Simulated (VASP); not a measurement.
# LuIO (P4/nmm) in VASP: further runs

LuIO is run at these levels: PBEsol, LDA, BLYP; tasks: single point.

Program: VASP 6.6.1. These are calculated values, not measurements. Logs are shortened: lines on timing, memory, paths and dates and some standing lists are left out, and cuts for length are marked.

**1. The cell of the first run**

It takes space group P4/nmm (No. 129, tetragonal). The conventional cell has a = 3.858 Å, b = 3.858 Å, c = 9.189 Å, α = 90.00°, β = 90.00°, γ = 90.00°. Lu (site symmetry 4mm) has 4 O at 2.20 Å within 2.9 Å. Within 4.4 Å of I (site symmetry 4mm) lie 5 Lu at 3.31 to 4.02 Å and 4 O at 3.52 Å and 8 I at 3.86 to 4.28 Å. Within 2.9 Å of O (site symmetry -4m2) lie 4 Lu at 2.20 Å and 4 O at 2.73 Å.

**2. Single point, PBEsol**

File INCAR:

```
  PREC = Accurate
  ENCUT = 520
  EDIFF = 1E-7
  ISMEAR = 0
  SIGMA = 0.01
  LREAL = F
  LASPH = T
  NELM = 80
  ALGO = Normal
  ISIF = 2
  LWAVE = F
  LCHARG = F
  GGA = PS
  NBANDS = 47
```

File KPOINTS:

```
Automatic mesh
0
Gamma
  6 6 4
```

File POSCAR:

```
LuIO
1.0
    3.8585000000      0.0000000000      0.0000000000
    0.0000000000      3.8585000000      0.0000000000
    0.0000000000      0.0000000000      9.1890000000
Lu I O
2 2 2
Direct
    0.0000000000      0.5000000000      0.3838600000
    0.5000000000      0.0000000000      0.6161400000
    0.5000000000      0.0000000000      0.1791800000
    0.0000000000      0.5000000000      0.8208200000
    0.0000000000      0.0000000000      0.5000000000
    0.5000000000      0.5000000000      0.5000000000
```

Potentials or basis: VASP PAW PBE potentials, release 64 (Lu, I, O).

Started as:

```console
$ cat potpaw_PBE.64/Lu/POTCAR potpaw_PBE.64/I/POTCAR potpaw_PBE.64/O/POTCAR > POTCAR
$ mpirun -np 1 vasp_std > vasp.out
```

OUTCAR:

```text
PREC = Accurate
   ENCUT = 520
   EDIFF = 1E-7
   ISMEAR = 0
   LREAL = F
   LASPH = T
   NELM = 80
   ISIF = 2
   GGA = PS

 ion  position               nearest neighbor table
   1  0.000  0.500  0.384-   5 2.20   6 2.20   5 2.20   6 2.20   3 3.31   3 3.31   3 3.31   3 3.31
                             2 3.46   2 3.46   2 3.46   2 3.46
   2  0.500  0.000  0.616-   5 2.20   6 2.20   6 2.20   5 2.20   4 3.31   4 3.31   4 3.31   4 3.31
                             1 3.46   1 3.46   1 3.46   1 3.46
   3  0.500  0.000  0.179-   1 3.31   1 3.31   1 3.31   1 3.31
   4  0.000  0.500  0.821-   2 3.31   2 3.31   2 3.31   2 3.31
   5  0.000  0.000  0.500-   1 2.20   2 2.20   1 2.20   2 2.20
   6  0.500  0.500  0.500-   1 2.20   2 2.20   2 2.20   1 2.20

  LATTYP: Found a simple tetragonal cell.
 ALAT       =     3.8585000000
 C/A-ratio  =     2.3814953998

  Lattice vectors:

 A1 = (   3.8585000000,   0.0000000000,   0.0000000000)
 A2 = (   0.0000000000,   3.8585000000,   0.0000000000)
 A3 = (   0.0000000000,   0.0000000000,   9.1890000000)

Analysis of symmetry for initial positions (statically):
=====================================================================
 Subroutine PRICEL returns:
 Original cell was already a primitive cell.

 Routine SETGRP: Setting up the symmetry group for a
 simple tetragonal supercell.

 Subroutine GETGRP returns: Found 16 space group operations
 (whereof  8 operations were pure point group operations)
 out of a pool of 16 trial point group operations.

The static configuration has the point symmetry D_2d.
 The point group associated with its full space group is D_4h.

Analysis of symmetry for dynamics (positions and initial velocities):
=====================================================================
 Subroutine PRICEL returns:
 Original cell was already a primitive cell.

 Routine SETGRP: Setting up the symmetry group for a
 simple tetragonal supercell.

 Subroutine GETGRP returns: Found 16 space group operations
 (whereof  8 operations were pure point group operations)
 out of a pool of 16 trial point group operations.

The dynamic configuration has the point symmetry D_2d.
 The point group associated with its full space group is D_4h.

 Subroutine INISYM returns: Found 16 space group operations
 (whereof  8 operations are pure point group operations),
 and found     1 'primitive' translations

----------------------------------------------------------------------------------------

[... 99 lines left out ...]
   NELM   =     80;   NELMIN=  2; NELMDL= -5     # of ELM steps
   EDIFF  = 0.1E-06   stopping-criterion for ELM
   LREAL  =      F    real-space projection
   EDIFFG = 0.1E-05   stopping-criterion for IOM
   NSW    =      0    number of steps for IOM
   IBRION =     -1    ionic relax: 0-MD 1-quasi-New 2-CG
   NFREE  =      0    steps in history (QN), initial steepest desc. (CG)
   ISIF   =      2    stress and relaxation
   ISYM   =      2    0-nonsym 1-usesym 2-fastsym
   POTIM  = 0.5000    time-step for ionic-motion
   TEBEG  =    0.0;   TEEND  =   0.0 temperature during run
   PSTRESS=    0.0 pullay stress
   NELECT =      76.0000    total number of electrons
   NUPDOWN=      -1.0000    fix difference up-down
   EMIN   =  10.00;   EMAX   =-10.00  energy-range for DOS
   EFERMI =   0.00;   METHOD = LEGACY
   ISMEAR =     0;   SIGMA  =   0.01  broadening in eV -4-tet -1-fermi 0-gaus
   EFERMI_NEDOS =   21; number of points for ismear=-14 and -15
   IALGO  =     38    algorithm
   IMIX   =      4    mixing-type and parameters
     AMIX     =   0.40;   BMIX     =  1.00
     AMIX_MAG =   1.60;   BMIX_MAG =  1.00
  volume/ion in A,a.u.               =      22.80       153.87
  Fermi-wavevector in a.u.,A,eV,Ry     =   1.345791  2.543176 24.642237  1.811153
  Thomas-Fermi vector in A             =   2.473675
   LORBIT       =      0    0 simple, 1 ext, 2 COOP (PROOUT), +10 PAW based schemes
   GGA     = PS    functional components
   LHFCALC =     F    Hartree Fock is set to
   AEXX    =    0.0000 exact exchange contribution
   IVDW    =     0    specifies the selected vdW correction
   LEPSILON=     F    determine dielectric tensor
   LRPA    =     F    only Hartree local field effects (RPA)
 non-spin polarized calculation
 Gauss-broadening in eV      SIGMA  =   0.01
  energy-cutoff  :      520.00
  volume of cell :      136.81
 maximum number of plane-waves:      3712
 NGX is ok and might be reduce to    30
   NGX = 15   NGY = 15   NGZ = 35

 number of electron      76.0000023 magnetization

 Free energy of the ion-electron system (eV)
  ---------------------------------------------------
  ext. energy  EPLUGINS =         0.00000000
  ---------------------------------------------------
  free energy    TOTEN  =       -39.87928835 eV

  energy without entropy =      -39.87928835  energy(sigma->0) =      -39.87928835

 E-fermi :   3.0430     XC(G=0): -10.0665

 val. band max:        2.8426957736   @ k =   0.3333   0.0000   0.0000
 cond. band min:       6.0129519175   @ k =   0.5000   0.5000   0.0000
 fundamental gap:      3.1702561439
 Fermi energy:         3.0429541059

 k-point     1 :       0.0000    0.0000    0.0000
  band No.  band energies     occupation
      1     -51.9227      2.00000
      2     -51.8981      2.00000
      3     -23.0426      2.00000
      4     -22.6754      2.00000
      5     -22.6754      2.00000
      6     -22.6534      2.00000
[... 1189 lines left out ...]
     46       8.4573      0.00000
     47       9.2244      0.00000

 [... further k-points ...]
[... 5 lines left out ...]
  --------------------------------------------------------------------------------------
  -------------------------------------------------------------------------------------
  Total       -1.4075630     -1.4075630     -0.7311205      0.0000000      0.0000000      0.0000000
  in kB      -16.4844010    -16.4844010     -8.5623754      0.0000000      0.0000000      0.0000000
  external PRESSURE =     -13.8437258 kB  Pullay stress =       0.0000000 kB

 VOLUME and BASIS-vectors are now :
 -----------------------------------------------------------------------------
  energy-cutoff  :      520.00
  volume of cell :      136.81
      direct lattice vectors                 reciprocal lattice vectors
     3.858500000  0.000000000  0.000000000     0.259168070  0.000000000  0.000000000
     0.000000000  3.858500000  0.000000000     0.000000000  0.259168070  0.000000000
     0.000000000  0.000000000  9.189000000     0.000000000  0.000000000  0.108825770

 POSITION                                       TOTAL-FORCE (eV/Angst)
 -----------------------------------------------------------------------------------
      0.00000      1.92925      3.52729        -0.000000      0.000000      0.122795
      1.92925      0.00000      5.66171         0.000000     -0.000000     -0.122795
      1.92925      0.00000      1.64649         0.000000     -0.000000      0.098650
      0.00000      1.92925      7.54251        -0.000000     -0.000000     -0.098650
      0.00000      0.00000      4.59450        -0.000000     -0.000000      0.000000
      1.92925      1.92925      4.59450        -0.000000      0.000000      0.000000
 -----------------------------------------------------------------------------------
    total drift:                                0.000000      0.000000      0.000000

  FREE ENERGIE OF THE ION-ELECTRON SYSTEM (eV)
  ---------------------------------------------------
  free  energy   TOTEN  =       -39.8792883519 eV

  energy  without entropy=      -39.8792883519  energy(sigma->0) =      -39.87928835
```

stdout:

```text
POSCAR found type information on POSCAR LuI O
 POSCAR found :  3 types and       6 ions
 scaLAPACK will be used
 -----------------------------------------------------------------------------
|                                                                             |
|                                                                             |
|     You enforced a specific xc type in the INCAR file but a different       |
|     I HOPE YOU KNOW WHAT YOU ARE DOING!                                     |
|                                                                             |
 -----------------------------------------------------------------------------

 LDA part: xc-table for (Slater+PW92), standard interpolation
 POSCAR, INCAR and KPOINTS ok, starting setup
 FFT: planning ... GRIDC
 FFT: planning ... GRID_SOFT
 FFT: planning ... GRID
 WAVECAR not read
 entering main loop
```

Run time: 3.9 min. Hardware: 1 thread of Intel Xeon Platinum 8488C (Sapphire Rapids), shared host; peak memory 0.35 GiB.

Results:

| Property | Result |
| --- | --- |
| Free energy | -39.8793 eV |
| Pressure | -1.4 GPa |
| Largest force | 0.123 eV/Å |
| Band gap on the k mesh | 3.17 eV (least direct gap 3.37 eV) |

Forces on the atoms (eV/Å):
```
Lu   0.000  0.000  0.123
Lu   0.000  0.000 -0.123
I    0.000  0.000  0.099
I    0.000  0.000 -0.099
O    0.000  0.000  0.000
O    0.000  0.000  0.000
```

Stress tensor (GPa, compression positive):
```
-1.65  0.00  0.00
 0.00 -1.65  0.00
 0.00  0.00 -0.86
```

Levels at points of the mesh, in eV from the valence-band top:
| k point | band 34 | band 35 | band 36 | band 37 | band 38 | band 39 | band 40 | band 41 | band 42 | band 43 |
| --- | --- | --- | --- | --- | --- | --- | --- | --- | --- | --- |
| (0.00, 0.00, 0.00) | -0.60 | -0.60 | -0.41 | -0.16 | -0.16 | 3.21 | 3.62 | 4.41 | 4.44 | 5.44 |
| (0.50, 0.00, 0.00) | -2.14 | -1.42 | -1.42 | -0.05 | -0.05 | 4.79 | 4.79 | 4.92 | 4.92 | 5.66 |
| (0.50, 0.50, 0.00) | -1.74 | -1.70 | -1.70 | -1.06 | -1.06 | 3.17 | 3.17 | 4.55 | 4.55 | 5.23 |
| (0.00, 0.00, 0.50) | -1.54 | -0.42 | -0.42 | -0.33 | -0.33 | 3.39 | 3.80 | 4.41 | 4.54 | 5.78 |
| (0.50, 0.00, 0.50) | -2.27 | -1.17 | -1.17 | -0.05 | -0.05 | 4.61 | 4.61 | 5.00 | 5.00 | 5.57 |
| (0.50, 0.50, 0.50) | -1.81 | -1.74 | -1.74 | -1.02 | -1.02 | 3.19 | 3.19 | 4.67 | 4.67 | 4.99 |

Caveat: the PAW data sets were made with another functional, which shifts forces and pressure a little; spin-orbit coupling is left out, which moves the levels of the heavy elements; this functional lacks dispersion, which binds the layers, so the pressure and a relaxed spacing across them are unreliable.

**3. Single point, LDA**

File INCAR:

```
ALGO = Normal
EDIFF = 1E-6
ENCUT = 520
GGA = CA
ISIF = 2
ISMEAR = 0
LASPH = True
LCHARG = False
LREAL = False
LWAVE = False
NBANDS = 47
NELM = 100
PREC = Accurate
SIGMA = 0.01
```

File KPOINTS:

```
k-points
0
Gamma
  6 6 4
```

POSCAR is that of step 2.

Potentials or basis: VASP PAW PBE potentials, release 64 (Lu, I, O).

Started as:

```console
$ cat potpaw_PBE.64/Lu/POTCAR potpaw_PBE.64/I/POTCAR potpaw_PBE.64/O/POTCAR > POTCAR
$ mpirun -np 1 vasp_std > vasp.out
```

Wall time 3.2 min (1 thread of Intel Xeon Platinum 8488C (Sapphire Rapids), shared host); peak memory 0.31 GiB.

It converged, with:

* Free energy: -42.2227 eV
* Pressure: -4.0 GPa
* Largest force: 0.380 eV/Å
* Band gap on the k mesh: 3.08 eV (least direct gap 3.27 eV)

Forces in eV/Å, atoms in the order of the input:
```
Lu   0.000  0.000  0.380
Lu   0.000  0.000 -0.380
I    0.000  0.000  0.206
I    0.000  0.000 -0.206
O    0.000  0.000  0.000
O    0.000  0.000  0.000
```

Stress tensor (GPa, compression positive):
```
-4.42  0.00  0.00
 0.00 -4.42  0.00
 0.00  0.00 -3.07
```

Levels at points of the mesh, in eV from the valence-band top:
```tsv
k point	band 35	band 36	band 37	band 38	band 39	band 40	band 41	band 42
(0.00, 0.00, 0.00)	-0.60	-0.41	-0.17	-0.17	3.10	3.52	4.24	4.39
(0.50, 0.00, 0.00)	-1.43	-1.43	-0.06	-0.06	4.69	4.69	4.79	4.79
(0.50, 0.50, 0.00)	-1.76	-1.76	-1.07	-1.07	3.08	3.08	4.45	4.45
(0.00, 0.00, 0.50)	-0.43	-0.43	-0.33	-0.33	3.28	3.69	4.24	4.49
(0.50, 0.00, 0.50)	-1.19	-1.19	-0.05	-0.05	4.53	4.53	4.84	4.84
(0.50, 0.50, 0.50)	-1.83	-1.83	-1.03	-1.03	3.11	3.11	4.57	4.57
```

Caveat: the cell stands under tension; the PAW data sets were made with another functional, which shifts forces and pressure a little; spin-orbit coupling is left out, which moves the levels of the heavy elements. LDA gaps usually lie below the measured ones, often by a third to a half.

**4. Single point, BLYP**

File INCAR:

```
PREC     = Accurate       # precision mode
ENCUT    = 520            # plane-wave cutoff, eV
EDIFF    = 1E-6           # SCF threshold, eV
ISMEAR   = 0              # smearing method
SIGMA    = 0.01           # smearing width, eV
LREAL    = F              # projectors in reciprocal space
LASPH    = T              # aspherical terms in the spheres
NELM     = 80             # most SCF steps
ALGO     = Normal         # electronic algorithm
ISIF     = 2              # what is computed and relaxed
LWAVE    = F              # write WAVECAR
LCHARG   = F              # write CHGCAR
GGA      = B5             # functional
ALDAX    = 1.0          
AGGAX    = 1.0          
AGGAC    = 1.0          
ALDAC    = 0.0          
NBANDS   = 47             # bands
```

File KPOINTS:

```
Automatic mesh
0
Gamma
  6 6 4
```

POSCAR is that of step 3.

Started as:

```console
$ cat potpaw_PBE.64/Lu/POTCAR potpaw_PBE.64/I/POTCAR potpaw_PBE.64/O/POTCAR > POTCAR
$ mpirun -np 1 vasp_std > vasp.out
```

Wall time 3.5 min (1 thread of Intel Xeon Platinum 8488C (Sapphire Rapids), shared host); peak memory 0.35 GiB.

The run converged. Its results:

* Free energy: -34.8443 eV
* Pressure: 5.8 GPa
* Largest force: 0.470 eV/Å
* Band gap on the k mesh: 3.34 eV (least direct gap 3.56 eV)

Forces in eV/Å, atoms in the order of the input:
```
Lu   0.000  0.000 -0.470
Lu   0.000  0.000  0.470
I    0.000  0.000 -0.244
I    0.000  0.000  0.244
O    0.000  0.000  0.000
O    0.000  0.000  0.000
```

Stress tensor (GPa, compression positive):
```
5.95 0.00 0.00
0.00 5.95 0.00
0.00 0.00 5.59
```

Levels at points of the mesh, in eV from the valence-band top:
```tsv
k point	band 35	band 36	band 37	band 38	band 39	band 40	band 41	band 42
(0.00, 0.00, 0.00)	-0.58	-0.40	-0.16	-0.16	3.39	3.86	4.43	4.64
(0.50, 0.00, 0.00)	-1.37	-1.37	-0.05	-0.05	4.88	4.88	4.98	4.98
(0.50, 0.50, 0.00)	-1.74	-1.74	-1.02	-1.02	3.34	3.34	4.66	4.66
(0.00, 0.00, 0.50)	-0.42	-0.42	-0.31	-0.31	3.57	3.95	4.43	4.73
(0.50, 0.00, 0.50)	-1.15	-1.15	-0.05	-0.05	4.78	4.78	5.00	5.00
(0.50, 0.50, 0.50)	-1.82	-1.82	-0.99	-0.99	3.39	3.39	4.77	4.77
```

Caveat: the cell stands under pressure; the PAW data sets were made with another functional, which shifts forces and pressure a little; spin-orbit coupling is left out, which moves the levels of the heavy elements; this functional lacks dispersion, which binds the layers, so the pressure and a relaxed spacing across them are unreliable. A k mesh can miss the band edges.

**5. Summary**

```csv
level,gap on the mesh (eV),pressure (GPa),largest force (eV/Å)
PBEsol,3.17,-1.4,0.12
LDA,3.08,-4.0,0.38
BLYP,3.34,5.8,0.47
```

Alike in all rows: task single point; potentials or basis VASP PAW PBE potentials, release 64 (Lu, I, O); no spin polarisation; cell as given; k mesh 6 × 6 × 4; cutoff (eV) 520; smearing gaussian 0.01 eV.

On the cell as given the gap runs from 3.08 eV (LDA) to 3.34 eV (BLYP). The pressure there spans -4.0 GPa (LDA) to 5.8 GPa (BLYP); a positive pressure means that this level wants a larger cell, a negative one a smaller.

Caveats: the PAW data sets were made with another functional, which shifts forces and pressure a little; spin-orbit coupling is left out, which moves the levels of the heavy elements; this functional lacks dispersion, which binds the layers, so the pressure and a relaxed spacing across them are unreliable (at least some runs); the cell stands under tension (at least some runs); the cell stands under pressure (at least some runs).

Absolute energies hang on the potentials; compare differences alone.
